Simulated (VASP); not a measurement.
# SbAs (R3m) in VASP: single point with r2SCAN

Aim: the single point of SbAs with r2SCAN.

Everything below comes from runs of VASP 6.6.1. Logs are shortened: lines on timing, memory, paths and dates and some standing lists are left out, and cuts for length are marked.

**1. The cell of the first run**

It takes space group R3m (No. 160, trigonal). The conventional cell has a = 4.025 Å, b = 4.025 Å, c = 10.837 Å, α = 90.00°, β = 90.00°, γ = 120.00°. Sb (site symmetry 3m) has 6 As at 2.62 to 3.35 Å within 3.5 Å. Within 3.5 Å of As (site symmetry 3m) lie 6 Sb at 2.62 to 3.35 Å.

**2. Single point, r2SCAN (atom 2 (As) moved by (+0.000, -0.600) A along [1 1 0] and z)**

The input, POSCAR:

```
SbAs
1.0
    2.0127488605      1.1620610964      3.6123300000
   -2.0127488605      1.1620610964      3.6123300000
    0.0000000000     -2.3241221929      3.6123300000
Sb As
1 1
Direct
    0.5000000000      0.5000000000      0.5000000000
   -0.0553659273     -0.0553659273     -0.0553659273
```

The input, INCAR.step1:

```
SYSTEM = SbAs
ALGO     = Normal         ! electronic algorithm
EDIFF    = 1E-5           ! SCF threshold, eV
ENCUT    = 550            ! plane-wave cutoff, eV
GGA      = PE             ! functional
GGA_COMPAT= .FALSE.      
ISMEAR   = 0              ! smearing method
LASPH    = .TRUE.         ! aspherical terms in the spheres
LCHARG   = .FALSE.        ! write CHGCAR
LREAL    = .FALSE.        ! projectors in reciprocal space
LWAVE    = .TRUE.         ! write WAVECAR
NBANDS   = 12             ! bands
NELM     = 120            ! most SCF steps
PREC     = Accurate       ! precision mode
SIGMA    = 0.15           ! smearing width, eV
```

The input, INCAR.step2:

```
SYSTEM = SbAs
ALGO     = Normal         ! electronic algorithm
EDIFF    = 1E-6           ! SCF threshold, eV
ENCUT    = 550            ! plane-wave cutoff, eV
GGA_COMPAT= .FALSE.      
ISIF     = 2              ! what is computed and relaxed
ISMEAR   = 0              ! smearing method
ISTART   = 1            
LASPH    = .TRUE.         ! aspherical terms in the spheres
LCHARG   = .TRUE.         ! write CHGCAR
LELF     = .TRUE.         ! ELF
LMIXTAU  = .TRUE.       
LREAL    = .FALSE.        ! projectors in reciprocal space
LVHAR    = .TRUE.       
LWAVE    = .FALSE.        ! write WAVECAR
METAGGA  = R2SCAN         ! meta-GGA
NBANDS   = 12             ! bands
NELM     = 120            ! most SCF steps
PREC     = Accurate       ! precision mode
SIGMA    = 0.15           ! smearing width, eV
```

The input, KPOINTS:

```
k-points
0
G
  12 12 12
  0 0 0
```

Potentials or basis: VASP PAW PBE potentials, release 64 (Sb, As).

On the command line:

```
$ cat potpaw_PBE.64/Sb/POTCAR potpaw_PBE.64/As/POTCAR > POTCAR
$ cp INCAR.step1 INCAR
$ mpirun -np 1 vasp_std > vasp.out
$ cp INCAR.step2 INCAR
$ mpirun -np 1 vasp_std > vasp.out
```

OUTCAR:

```text
SYSTEM = SbAs
   EDIFF = 1E-6
   ENCUT = 550
   ISIF = 2
   ISMEAR = 0
   ISTART = 1
   LASPH = .TRUE.
   LREAL = .FALSE.
   METAGGA = R2SCAN
   NELM = 120
   PREC = Accurate

 ion  position               nearest neighbor table
   1  0.500  0.500  0.500-   2 2.62   2 2.62   2 2.62   2 3.35   2 3.35   2 3.35
   2  0.945  0.945  0.945-   1 2.62   1 2.62   1 2.62   1 3.35   1 3.35   1 3.35

  LATTYP: Found a trigonal (rhomboedric) cell.
 ALAT       =     4.2954012614
 COS(alpha) =     0.5608613182

  Lattice vectors:

 A1 = (   2.0127488605,   1.1620610964,   3.6123300000)
 A2 = (  -2.0127488605,   1.1620610964,   3.6123300000)
 A3 = (   0.0000000000,  -2.3241221929,   3.6123300000)

Analysis of symmetry for initial positions (statically):
=====================================================================
 Subroutine PRICEL returns:
 Original cell was already a primitive cell.

 Routine SETGRP: Setting up the symmetry group for a
 trigonal (rhombohedral) supercell.

 Subroutine GETGRP returns: Found  6 space group operations
 (whereof  6 operations were pure point group operations)
 out of a pool of 12 trial point group operations.

The static configuration has the point symmetry C_3v.

Analysis of symmetry for dynamics (positions and initial velocities):
=====================================================================
 Subroutine PRICEL returns:
 Original cell was already a primitive cell.

 Routine SETGRP: Setting up the symmetry group for a
 trigonal (rhombohedral) supercell.

 Subroutine GETGRP returns: Found  6 space group operations
 (whereof  6 operations were pure point group operations)
 out of a pool of 12 trial point group operations.

The dynamic configuration has the point symmetry C_3v.

 Subroutine INISYM returns: Found  6 space group operations
 (whereof  6 operations are pure point group operations),
 and found     1 'primitive' translations

----------------------------------------------------------------------------------------

                                     Primitive cell

  volume of cell :      50.6941

  direct lattice vectors                    reciprocal lattice vectors
     2.012748860  1.162061096  3.612330000     0.248416486  0.143423325  0.092276545
    -2.012748860  1.162061096  3.612330000    -0.248416486  0.143423325  0.092276545
     0.000000000 -2.324122193  3.612330000     0.000000000 -0.286846651  0.092276545

  length of vectors
     4.295401261  4.295401261  4.295401261     0.301323683  0.301323683  0.301323683

  position of ions in fractional coordinates (direct lattice)
     0.500000000  0.500000000  0.500000000
     0.944634073  0.944634073  0.944634073

  ion indices of the primitive-cell ions
   primitive index   ion index
                 1           1
                 2           2

----------------------------------------------------------------------------------------

 KPOINTS: k-points

Automatic generation of k-mesh.
 Grid dimensions read from file:
 generate k-points for:   12   12   12

 Generating k-lattice:

  Cartesian coordinates                     Fractional coordinates (reciprocal lattice)
     0.020701374  0.011951944  0.007689712     0.083333333  0.000000000  0.000000000
    -0.020701374  0.011951944  0.007689712     0.000000000  0.083333333  0.000000000
     0.000000000 -0.023903888  0.007689712     0.000000000  0.000000000  0.083333333

  Length of vectors
     0.025110307  0.025110307  0.025110307

  Shift w.r.t. Gamma in fractional coordinates (k-lattice)
     0.000000000  0.000000000  0.000000000

 Subroutine IBZKPT returns following result:
 ===========================================

 Found    189 irreducible k-points:

 Following reciprocal coordinates:
            Coordinates               Weight
  0.000000  0.000000  0.000000      1.000000
  0.083333 -0.000000  0.000000      6.000000
  0.166667  0.000000  0.000000      6.000000
  0.250000  0.000000  0.000000      6.000000
  0.333333  0.000000 -0.000000      6.000000
  0.416667  0.000000  0.000000      6.000000
[... 16 lines left out ...]
  0.500000  0.166667  0.000000     12.000000
 -0.416667  0.166667 -0.000000     12.000000
 [... further k-points ...]
   k-points           NKPTS =    189   k-points in BZ     NKDIM =    189   number of bands    NBANDS=     12
   number of dos      NEDOS =    301   number of ions     NIONS =      2
   total plane-waves  NPLWV =  46656
   dimension x,y,z NGX =    36 NGY =   36 NGZ =   36
   dimension x,y,z NGXF=    72 NGYF=   72 NGZF=   72
   ions per type =               1   1
   NGX,Y,Z   is equivalent  to a cutoff of  13.93, 13.93, 13.93 a.u.
   NGXF,Y,Z  is equivalent  to a cutoff of  27.87, 27.87, 27.87 a.u.
 SYSTEM =  SbAs
   PREC   = accura    normal or accurate (medium, high low for compatibility)
   ISTART =      1    job   : 0-new  1-cont  2-samecut
   ICHARG =      0    charge: 1-file 2-atom 10-const
   ISPIN  =      1    spin polarized calculation?
   LNONCOLLINEAR =      F non collinear calculations
   LSORBIT =      F    spin-orbit coupling
   LASPH  =      T    aspherical Exc in radial PAW
   ENCUT  =  550.0 eV  40.42 Ry    6.36 a.u.   8.21  8.21  8.21*2*pi/ulx,y,z
   NELM   =    120;   NELMIN=  2; NELMDL=  0     # of ELM steps
   EDIFF  = 0.1E-05   stopping-criterion for ELM
   LREAL  =      F    real-space projection
   EDIFFG = 0.1E-04   stopping-criterion for IOM
   NSW    =      0    number of steps for IOM
   IBRION =     -1    ionic relax: 0-MD 1-quasi-New 2-CG
   NFREE  =      0    steps in history (QN), initial steepest desc. (CG)
   ISIF   =      2    stress and relaxation
   ISYM   =      2    0-nonsym 1-usesym 2-fastsym
   POTIM  = 0.5000    time-step for ionic-motion
   TEBEG  =    0.0;   TEEND  =   0.0 temperature during run
   PSTRESS=    0.0 pullay stress
   NELECT =      10.0000    total number of electrons
   NUPDOWN=      -1.0000    fix difference up-down
   EMIN   =  10.00;   EMAX   =-10.00  energy-range for DOS
   EFERMI =   0.00;   METHOD = LEGACY
   ISMEAR =     0;   SIGMA  =   0.15  broadening in eV -4-tet -1-fermi 0-gaus
   EFERMI_NEDOS =   21; number of points for ismear=-14 and -15
   IALGO  =     38    algorithm
   IMIX   =      4    mixing-type and parameters
     AMIX     =   0.40;   BMIX     =  1.00
     AMIX_MAG =   1.60;   BMIX_MAG =  1.00
  volume/ion in A,a.u.               =      25.35       171.05
  Fermi-wavevector in a.u.,A,eV,Ry     =   0.952992  1.800893 12.356717  0.908193
  Thomas-Fermi vector in A             =   2.081606
   LORBIT       =      0    0 simple, 1 ext, 2 COOP (PROOUT), +10 PAW based schemes
   METAGGA = R2SCAN    functional components
   LHFCALC =     F    Hartree Fock is set to
   AEXX    =    0.0000 exact exchange contribution
   IVDW    =     0    specifies the selected vdW correction
   LEPSILON=     F    determine dielectric tensor
   LRPA    =     F    only Hartree local field effects (RPA)
 non-spin polarized calculation
 Gauss-broadening in eV      SIGMA  =   0.15
  energy-cutoff  :      550.00
  volume of cell :       50.69
 maximum number of plane-waves:      1513
 NGX is ok and might be reduce to    36
   NGX = 17   NGY = 17   NGZ = 17

 number of electron      10.0000000 magnetization

 Free energy of the ion-electron system (eV)
  ---------------------------------------------------
  ext. energy  EPLUGINS =         0.00000000
  ---------------------------------------------------
  free energy    TOTEN  =       -40.25444822 eV

  energy without entropy =      -40.25283003  energy(sigma->0) =      -40.25363912

 E-fermi :   6.7446     XC(G=0): -10.2097

 val. band max:        6.6286218110   @ k =   0.4167   0.2500   0.2500
 cond. band min:       6.7464584005   @ k =   0.4167   0.0833   0.0833
 fundamental gap:      0.1178365895
 Fermi energy:         6.7446439003

 k-point     1 :       0.0000    0.0000    0.0000
  band No.  band energies     occupation
      1      -8.1803      2.00000
      2       1.5542      2.00000
      3       4.1928      2.00000
      4       4.1928      2.00000
      5       4.6152      2.00000
      6       7.9769      0.00000
      7       9.5318      0.00000
      8       9.5318      0.00000
      9      13.2321      0.00000
     10      13.2321      0.00000
     11      14.1515      0.00000
     12      14.5630      0.00000

 k-point     2 :       0.0833   -0.0000    0.0000
  band No.  band energies     occupation
      1      -8.0930      2.00000
      2       1.0979      2.00000
      3       4.1290      2.00000
      4       4.2355      2.00000
      5       4.7253      2.00000
      6       8.1515      0.00000
      7       9.3976      0.00000
      8       9.5195      0.00000
      9      12.6111      0.00000
     10      13.0304      0.00000
     11      13.5642      0.00000
     12      15.2289      0.00000

 k-point     3 :       0.1667    0.0000    0.0000
  band No.  band energies     occupation
      1      -7.8333      2.00000
      2       0.0685      2.00000
      3       3.9673      2.00000
      4       4.1556      2.00000
      5       5.0781      2.00000
      6       8.2442      0.00000
      7       9.2321      0.00000
      8       9.3864      0.00000
      9      11.9816      0.00000
     10      13.0346      0.00000
     11      13.1708      0.00000
     12      16.5466      0.00000

 k-point     4 :       0.2500    0.0000    0.0000
  band No.  band energies     occupation
      1      -7.4090      2.00000
      2      -1.1467      2.00000
      3       3.7707      2.00000
      4       4.0520      2.00000
      5       5.4497      2.00000
      6       7.8693      0.00000
      7       8.9544      0.00000
      8       9.0783      0.00000
      9      12.2629      0.00000
     10      13.2951      0.00000
     11      13.6136      0.00000
     12      18.2109      0.00000

 k-point     5 :       0.3333    0.0000   -0.0000
  band No.  band energies     occupation
      1      -6.8416      2.00000
      2      -2.3534      2.00000
      3       3.5959      2.00000
      4       3.9975      2.00000
      5       5.7731      2.00000
      6       7.3627      0.00000
      7       8.4431      0.00000
      8       8.7337      0.00000
      9      13.2103      0.00000
     10      14.0398      0.00000
     11      14.6604      0.00000
     12      18.8900      0.00000
[... 228 lines left out ...]
      1      -7.0281      2.00000
      2      -1.5499      2.00000
      3       2.6563      2.00000
      4       3.1851      2.00000
      5       5.2679      2.00000
      6       8.6338      0.00000
      7       9.1744      0.00000
      8      10.2510      0.00000
      9      11.5829      0.00000
     10      14.8807      0.00000
     11      15.4330      0.00000
     12      17.5002      0.00000

 k-point    22 :       0.4167    0.1667   -0.0000
  band No.  band energies     occupation
      1      -6.4571      2.00000
      2      -2.5758      2.00000
      3       2.3084      2.00000
      4       3.2355      2.00000
      5       5.0430      2.00000
      6       8.5763      0.00000
      7       9.4030      0.00000
      8      10.0770      0.00000
      9      11.9117      0.00000
     10      15.8000      0.00000
     11      16.4876      0.00000
     12      17.6564      0.00000

 k-point    23 :       0.5000    0.1667    0.0000
  band No.  band energies     occupation
      1      -5.8560      2.00000
      2      -3.4730      2.00000
      3       2.0381      2.00000
      4       3.4436      2.00000
      5       4.9669      2.00000
      6       8.3287      0.00000
      7       9.0198      0.00000
      8      10.2527      0.00000
      9      12.9790      0.00000
     10      16.0151      0.00000
     11      16.6270      0.00000
     12      17.4443      0.00000

 k-point    24 :      -0.4167    0.1667   -0.0000
  band No.  band energies     occupation
      1      -5.6271      2.00000
      2      -3.7901      2.00000
      3       1.9055      2.00000
      4       3.7711      2.00000
      5       5.0339      2.00000
      6       8.0260      0.00000
      7       8.6482      0.00000
      8      10.3634      0.00000
      9      14.0119      0.00000
     10      15.1347      0.00000
     11      15.6487      0.00000
     12      18.2365      0.00000

 [... further k-points ...]

------------------------ aborting loop because EDIFF is reached ----------------------------------------

  FORCE on cell =-STRESS in cart. coord.  units (eV):
  Direction    XX          YY          ZZ          XY          YZ          ZX
  --------------------------------------------------------------------------------------
  -------------------------------------------------------------------------------------
  Total        2.1039935      2.1039935      1.9927169      0.0000000     -0.0000000      0.0000000
  in kB       66.4963433     66.4963433     62.9794638      0.0000000     -0.0000000      0.0000000
  external PRESSURE =      65.3240501 kB  Pullay stress =       0.0000000 kB

 VOLUME and BASIS-vectors are now :
 -----------------------------------------------------------------------------
  energy-cutoff  :      550.00
  volume of cell :       50.69
      direct lattice vectors                 reciprocal lattice vectors
     2.012748860  1.162061096  3.612330000     0.248416486  0.143423325  0.092276545
    -2.012748860  1.162061096  3.612330000    -0.248416486  0.143423325  0.092276545
     0.000000000 -2.324122193  3.612330000     0.000000000 -0.286846651  0.092276545

 POSITION                                       TOTAL-FORCE (eV/Angst)
 -----------------------------------------------------------------------------------
      0.00000     -0.00000      5.41850         0.000000      0.000000     -1.505137
      0.00000     -0.00000     10.23699         0.000000     -0.000000      1.505137
 -----------------------------------------------------------------------------------
    total drift:                                0.000000      0.000000     -0.000250

  FREE ENERGIE OF THE ION-ELECTRON SYSTEM (eV)
  ---------------------------------------------------
  free  energy   TOTEN  =       -40.2544482157 eV

  energy  without entropy=      -40.2528300320  energy(sigma->0) =      -40.25363912
```

Run time: 7.7 min. Hardware: 1 thread of Intel Xeon (Emerald Rapids), shared host; peak memory 0.31 GiB.

Results:

| Quantity | Value |
| --- | --- |
| Free energy | -40.2544 eV |
| Pressure | 6.5 GPa |
| Largest force | 1.505 eV/Å |
| Band gap on the k mesh | zero (bands 5 and 6 overlap by 0.17 eV) |

Forces on the atoms (eV/Å):
```
Sb   0.000  0.000 -1.505
As   0.000  0.000  1.505
```

Levels at points of the mesh, in eV from the Fermi level:
| k point | band 2 | band 3 | band 4 | band 5 | band 6 | band 7 | band 8 | band 9 |
| --- | --- | --- | --- | --- | --- | --- | --- | --- |
| (0.00, 0.00, 0.00) | -5.19 | -2.55 | -2.55 | -2.13 | 1.23 | 2.79 | 2.79 | 6.49 |
| (0.50, 0.00, 0.00) | -10.66 | -3.31 | -2.76 | -0.44 | -0.15 | 1.13 | 1.65 | 8.45 |
| (0.50, 0.50, 0.00) | -9.44 | -5.67 | -4.54 | -3.98 | 1.12 | 5.74 | 7.07 | 7.59 |
| (0.50, 0.50, 0.50) | -9.27 | -2.33 | -2.33 | -1.02 | 0.68 | 0.68 | 2.00 | 7.55 |

Caveat: the cell differs from its parent crystal (atom 2 (As) moved by (+0.000, -0.600) A along [1 1 0] and z); the cell stands under pressure; semilocal functionals underestimate gaps, and a narrow one can read as zero; the PAW data sets were made with another functional, which shifts forces and pressure a little; spin-orbit coupling is left out, which moves the levels of the heavy elements.

The gap in the log of VASP goes by the Fermi energy; the results here count the filled bands.